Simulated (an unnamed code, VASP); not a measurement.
# Cross-check of Tl6IBr between VASP and the unnamed code, part 2 of 2

Wanted: the spread between two codes on one cell, functional and k mesh. The cell is invented: Sites of the Tl3Br structure (space group 139) filled with other elements, volume scaled by an estimate. It may not be a known or stable phase.

VASP 6.6.1 and the unnamed code.

So far: Set-up; the unnamed code: relaxation of cell and atoms, PBE.

## 3. VASP: relaxation of cell and atoms, PBE

Level of this step: PBE; plane waves and PAW (Tl, I, Br); invented cell (VASP).

The same cell, functional, mesh and smearing now go to VASP, with its own data sets and cutoff.

Lines of VASP's logs that name or quote its potential files are left out.

The input, INCAR:

```
SYSTEM = Tl6IBr
PREC = Accurate
ENCUT = 350
EDIFF = 1E-06
NELM = 120
ISMEAR = 0
SIGMA = 0.1
LREAL = .FALSE.
ALGO = Normal
GGA = PE
NBANDS = 24
LORBIT = 11
LWAVE = .FALSE.
LCHARG = .FALSE.
KPAR = 3
IBRION = 2
NSW = 40
ISIF = 3
EDIFFG = -0.02
POTIM = 0.4
```

The input, POSCAR:

```
Tl6IBr
1.0
    4.8602620000      0.0000000000      0.0000000000
    0.0000000000      4.8602620000      0.0000000000
    0.0000000000      0.0000000000     11.8576170000
Tl I Br
6 1 1
Direct
    0.5000000000      0.0000000000      0.7500000000
    0.0000000000      0.5000000000      0.2500000000
    0.0000000000      0.5000000000      0.7500000000
    0.5000000000      0.0000000000      0.2500000000
    0.5000000000      0.5000000000      0.0000000000
    0.0000000000      0.0000000000      0.5000000000
    0.0000000000      0.0000000000      0.0000000000
    0.5000000000      0.5000000000      0.5000000000
```

The input, KPOINTS:

```
Automatic mesh
0
Gamma
4 4 2
0 0 0
```

PAW data sets: Tl, I and Br (PBE family, release 64).

Command:

```bash
$ mpirun -np 3 vasp_std
```

Numbers of over 12 decimals in the logs are rounded to 6 here.

The log of the run:

```text
[banner, memory and clock lines left out]
running    3 mpi-ranks, on    1 nodes
 distrk:  each k-point on    1 cores,    3 groups
 distr:  one band on    1 cores,    1 groups

 POSCAR found type information on POSCAR TlI Br
 POSCAR found :  3 types and       8 ions
 LDA part: xc-table for (Slater+PW92), standard interpolation
 POSCAR, INCAR and KPOINTS ok, starting setup
 FFT: planning ... GRIDC
 FFT: planning ... GRID_SOFT
 FFT: planning ... GRID
 WAVECAR not read
 entering main loop
       N       E                     dE             d eps       ncg     rms          rms(c)
DAV:   1     0.190206038457E+03    0.19021E+03   -0.67616E+03   576   0.711E+02
DAV:   2     0.822765098568E+01   -0.18198E+03   -0.17071E+03   744   0.155E+02
DAV:   3    -0.179996772384E+02   -0.26227E+02   -0.25473E+02   760   0.611E+01
DAV:   4    -0.188460661893E+02   -0.84639E+00   -0.84318E+00   696   0.131E+01
DAV:   5    -0.188734256005E+02   -0.27359E-01   -0.27355E-01   800   0.250E+00    0.460E+00
DAV:   6    -0.186087409796E+02    0.26468E+00   -0.34081E-01   728   0.265E+00    0.265E+00
DAV:   7    -0.185865432724E+02    0.22198E-01   -0.31378E-01   752   0.200E+00    0.793E-01
DAV:   8    -0.185854033464E+02    0.11399E-02   -0.74329E-02   680   0.116E+00    0.208E-01
DAV:   9    -0.185834610422E+02    0.19423E-02   -0.11432E-02   728   0.539E-01    0.702E-02
DAV:  10    -0.185836019633E+02   -0.14092E-03   -0.17459E-03   704   0.176E-01    0.571E-02
DAV:  11    -0.185835841941E+02    0.17769E-04   -0.33455E-04   776   0.861E-02    0.287E-02
DAV:  12    -0.185835889422E+02   -0.47481E-05   -0.58064E-05   664   0.317E-02    0.245E-02
DAV:  13    -0.185835877527E+02    0.11895E-05   -0.31880E-06   720   0.784E-03    0.109E-02
DAV:  14    -0.185835870853E+02    0.66744E-06   -0.33608E-06   616   0.716E-03
   1 F= -.18583587E+02 E0= -.18574468E+02  d E =-.185836E+02
[... from here on, the cycles between the ionic steps are left out ...]
   2 F= -.18586770E+02 E0= -.18577468E+02  d E =-.318332E-02
   3 F= -.18588345E+02 E0= -.18578819E+02  d E =-.475758E-02
   4 F= -.18588390E+02 E0= -.18578820E+02  d E =-.480341E-02
   5 F= -.18589368E+02 E0= -.18579781E+02  d E =-.977623E-03
   6 F= -.18591764E+02 E0= -.18582064E+02  d E =-.337333E-02
   7 F= -.18594097E+02 E0= -.18583847E+02  d E =-.570641E-02
   8 F= -.18594168E+02 E0= -.18583743E+02  d E =-.577725E-02
 curvature:  -8.72 expect dE=-0.274E-02 dE for cont linesearch -0.259E-09
 trial: gam= 0.30602 g(F)=  0.334E-04 g(S)=  0.281E-03 ort = 0.171E-06 (trialstep = 0.389E+01)
 search vector abs. value=  0.407E-03
 bond charge predicted
       N       E                     dE             d eps       ncg     rms          rms(c)
DAV:   1    -0.185965375309E+02   -0.23697E-02   -0.83274E-02   576   0.125E+00    0.191E-01
DAV:   2    -0.185953599921E+02    0.11775E-02   -0.39526E-03   720   0.292E-01    0.105E-01
DAV:   3    -0.185950703910E+02    0.28960E-03   -0.10736E-03   672   0.129E-01    0.382E-02
DAV:   4    -0.185950237837E+02    0.46607E-04   -0.73377E-05   768   0.404E-02    0.455E-02
DAV:   5    -0.185950083874E+02    0.15396E-04   -0.29655E-05   720   0.231E-02    0.256E-02
DAV:   6    -0.185950057858E+02    0.26016E-05   -0.95793E-06   744   0.133E-02    0.596E-03
DAV:   7    -0.185950062478E+02   -0.46203E-06   -0.18166E-06   408   0.572E-03
   9 F= -.18595006E+02 E0= -.18584836E+02  d E =-.838499E-03
 trial-energy change:   -0.000838  1 .order   -0.000839   -0.001225   -0.000453
 step:   6.1757(harm=  6.1757)  dis= 0.00898  next Energy=   -18.595140 (dE=-0.972E-03)
 reached required accuracy - stopping structural energy minimisation
```

Parts of OUTCAR (step 3):

```text
ion  position               nearest neighbor table
   1  0.500  0.000  0.750-   3 3.44   3 3.44   3 3.44   3 3.44   5 3.83   5 3.83   6 3.83   6 3.83
                             7 3.83   7 3.83
   2  0.000  0.500  0.250-   4 3.44   4 3.44   4 3.44   4 3.44   5 3.83   6 3.83   7 3.83   6 3.83
                             5 3.83   7 3.83
   3  0.000  0.500  0.750-   1 3.44   1 3.44   1 3.44   1 3.44   5 3.83   6 3.83   7 3.83   6 3.83
                             5 3.83   7 3.83
   4  0.500  0.000  0.250-   2 3.44   2 3.44   2 3.44   2 3.44   5 3.83   5 3.83   6 3.83   6 3.83
                             7 3.83   7 3.83
   5  0.500  0.500  0.000-   7 3.44   7 3.44   7 3.44   7 3.44   1 3.83   1 3.83   4 3.83   2 3.83
                             2 3.83   3 3.83   3 3.83   4 3.83
   6  0.000  0.000  0.500-   8 3.44   8 3.44   8 3.44   8 3.44   1 3.83   2 3.83   3 3.83   2 3.83
                             1 3.83   4 3.83   3 3.83   4 3.83
   7  0.000  0.000  0.000-   5 3.44   5 3.44   5 3.44   5 3.44   1 3.83   2 3.83   3 3.83   2 3.83
                             1 3.83   4 3.83   3 3.83   4 3.83
   8  0.500  0.500  0.500-   6 3.44   6 3.44   6 3.44   6 3.44

  LATTYP: Found a simple tetragonal cell.
 ALAT       =     4.8602620000
 C/A-ratio  =     2.4397073656

 Subroutine GETGRP returns: Found 16 space group operations
 (whereof 16 operations were pure point group operations)

The static configuration has the point symmetry D_4h.

 Found     12 irreducible k-points:

   k-points           NKPTS =     12   k-points in BZ     NKDIM =     12   number of bands    NBANDS=     24

   dimension x,y,z NGX =    30 NGY =   30 NGZ =   72
   dimension x,y,z NGXF=    60 NGYF=   60 NGZF=  144

   ENCUT  =  350.0 eV  25.72 Ry    5.07 a.u.   7.41  7.41 18.09*2*pi/ulx,y,z

   NELECT =      32.0000    total number of electrons

 k-points in reciprocal lattice and weights: Automatic mesh
   0.00000000  0.00000000  0.00000000       0.031
   0.25000000  0.00000000  0.00000000       0.125
   0.50000000  0.00000000  0.00000000       0.062
   0.25000000  0.25000000  0.00000000       0.125
   0.50000000  0.25000000  0.00000000       0.125
   0.50000000  0.50000000  0.00000000       0.031
   0.00000000  0.00000000  0.50000000       0.031
   0.25000000  0.00000000  0.50000000       0.125
   0.50000000  0.00000000  0.50000000       0.062
   0.25000000  0.25000000  0.50000000       0.125
   0.50000000  0.25000000  0.50000000       0.125
   0.50000000  0.50000000  0.50000000       0.031

 average (electrostatic) potential at core
       1 -42.1329       2 -42.1329       3 -42.1329       4 -42.1329       5 -42.0454
       6 -42.1377       7 -93.1852       8 -62.6719

 E-fermi :   3.7902

 k-point     1 :       0.0000    0.0000    0.0000
  band No.  band energies     occupation
    ...
     13       0.0838      2.00000
     14       0.9662      2.00000
     15       3.6767      1.89178
     16       3.8298      0.57637
     17       3.8298      0.57637
     18       4.2024      0.00000
     19       4.2024      0.00000
     20       5.1321      0.00000
     21       5.7234      0.00000
     22       6.4869      0.00000
    ...

 k-point     2 :       0.2500    0.0000    0.0000
  band No.  band energies     occupation
    ...
     11       0.3051      2.00000
     12       0.6507      2.00000
     13       0.8671      2.00000
     14       1.0507      2.00000
     15       3.2118      2.00000
     16       4.2656      0.00000
     17       4.3934      0.00000
     18       4.5231      0.00000
     19       4.9262      0.00000
     20       5.2433      0.00000
    ...

 k-point     3 :       0.5000    0.0000    0.0000
  band No.  band energies     occupation
    ...
     10       0.3510      2.00000
     11       0.5043      2.00000
     12       0.5919      2.00000
     13       1.1849      2.00000
     14       1.6972      2.00000
     15       3.8778      0.21541
     16       3.8901      0.15781
     17       3.9654      0.01322
     18       4.0537      0.00019
     19       4.8056      0.00000
    ...

  Total       -0.0803327     -0.0803327      0.0711436      0.0000000      0.0000000      0.0000000
  in kB       -0.4670443     -0.4670443      0.4136198      0.0000000      0.0000000      0.0000000
  external PRESSURE =      -0.1734896 kB  Pullay stress =       0.0000000 kB

  energy-cutoff  :      350.00
  volume of cell :      275.58
      direct lattice vectors                 reciprocal lattice vectors
     4.847995855  0.000000000  0.000000000     0.206270803  0.000000000 -0.000000000
     0.000000000  4.847995855  0.000000000     0.000000000  0.206270803  0.000000000
     0.000000000 -0.000000000 11.725205180     0.000000000 -0.000000000  0.085286354

 POSITION                                       TOTAL-FORCE (eV/Angst)
 -----------------------------------------------------------------------------------
      2.42400      4.84800      8.74104        -0.000000      0.000000     -0.007559
      0.00000      2.42400      2.98417         0.000000     -0.000000      0.007559
      0.00000      2.42400      8.74104        -0.000000      0.000000     -0.007559
      2.42400     -0.00000      2.98417         0.000000     -0.000000      0.007559
      2.42400      2.42400     11.72521         0.000000      0.000000      0.000000
      0.00000     -0.00000      5.86260         0.000000      0.000000      0.000000
      0.00000     -0.00000     11.72521         0.000000      0.000000      0.000000
      2.42400      2.42400      5.86260         0.000000      0.000000      0.000000
 -----------------------------------------------------------------------------------
    total drift:                                0.000000      0.000000      0.000000

  FREE ENERGIE OF THE ION-ELECTRON SYSTEM (eV)
  ---------------------------------------------------
  free  energy   TOTEN  =       -18.5950062478 eV

  energy  without entropy=      -18.5746651437  energy(sigma->0) =      -18.58483570

 reached required accuracy - stopping structural energy minimisation

 total charge
# of ion       s       p       d       tot
------------------------------------------
    1        1.682   0.511   0.044   2.236
    2        1.682   0.511   0.044   2.236
    3        1.682   0.511   0.044   2.236
    4        1.682   0.511   0.044   2.236
    5        1.716   0.461   0.050   2.228
    6        1.713   0.420   0.039   2.172
    7        1.525   2.741   0.015   4.281
    8        1.621   3.189   0.008   4.817
--------------------------------------------------
tot         13.301   8.855   0.287  22.443

[... 3 further parts left out ...]
```

CONTCAR:

```
Tl6IBr
   1.00000000000000
     4.8479958548949265    0.0000000000000000    0.0000000000000000
     0.0000000000000000    4.8479958548949265    0.0000000000000000
     0.0000000000000000   -0.0000000000000000   11.7252051797891479
  Tl              I               Br
     6     1     1
Direct
     0.5000000000000000    1.0000000000000000    0.7454913759673245
     0.0000000000000000    0.5000000000000000    0.2545086240326756
     0.0000000000000000    0.5000000000000000    0.7454913759673245
     0.5000000000000000    0.0000000000000000    0.2545086240326756
     0.5000000000000000    0.5000000000000000    1.0000000000000000
     0.0000000000000000    0.0000000000000000    0.5000000000000000
     0.0000000000000000    0.0000000000000000    1.0000000000000000
     0.5000000000000000    0.5000000000000000    0.5000000000000000
```

The k-mesh is coarse for a metal. The data set Tl keeps the semicore shell frozen, which is cheaper and a little less accurate. The run keeps the 16 symmetry operations of its start, so it cannot find a distortion of lower symmetry.

## 4. Comparison

Known differences besides the potentials themselves: both relaxations stop at a tolerance, which leaves soft axes loose, and VASP keeps its plane-wave basis; the data sets hold 102 valence electrons in the unnamed code (default PAW (the set named soft_2) files) and 32 in VASP; the cutoff is 420 eV in the unnamed code and 350 eV in VASP; VASP leaves aspherical gradient terms in its spheres out (LASPH is not set), the unnamed code keeps them; the unnamed code adds a Pulay correction to the stress that steers its cell, VASP none. Total energies have different zeros and are not compared.

Both answers:

| quantity | unnamed code | VASP | difference |
| --- | --- | --- | --- |
| volume (Å³) | 279.52 | 275.58 | +1.43 % |
| edge a after relaxation, in the typed setting (Å) | 4.858 | 4.848 | +0.21 % |
| edge c after relaxation, in the typed setting (Å) | 11.842 | 11.725 | +1.00 % |

The walks stopped with 0.01 GPa left in the unnamed code and -0.02 GPa in VASP; each walk ends within a tolerance, so the volume difference is uncertain by about these residues over the bulk modulus, most in soft cells.

A further unnamed-code single point at VASP's end cell gives 0.26 GPa where VASP has -0.02 GPa.

## 5. Results

```yaml
difference_in_volume_relaxation_of_cell_and_atoms_pbe: 1.4 %
```

**Reading.** The difference in volume is 1.4 % (relaxation of cell and atoms, PBE), beyond the 1.2 % picked in this series as the mark of a large difference, as far as the stopping tolerances let one tell. A pressure difference of 0.27 GPa at VASP's end cell goes with 1.4 % of volume, which implies a bulk modulus near 18 GPa: the cell is soft, so a small pressure moves it far. How closely two codes agree says nothing of how well the functional describes the real material.

[Lines on the potential files, build, host, timing and source positions are cut from VASP's logs without a mark.]

[Logs are printed without paths, hosts, clocks, repeated set-up lines and the standing remarks that a program may print on its own settings, such as how far it seeks lower states.]

[Hosts, paths, dates, database ids (printed as entryN), source tags and the programs' standing remarks are cut or masked in the printed files.]
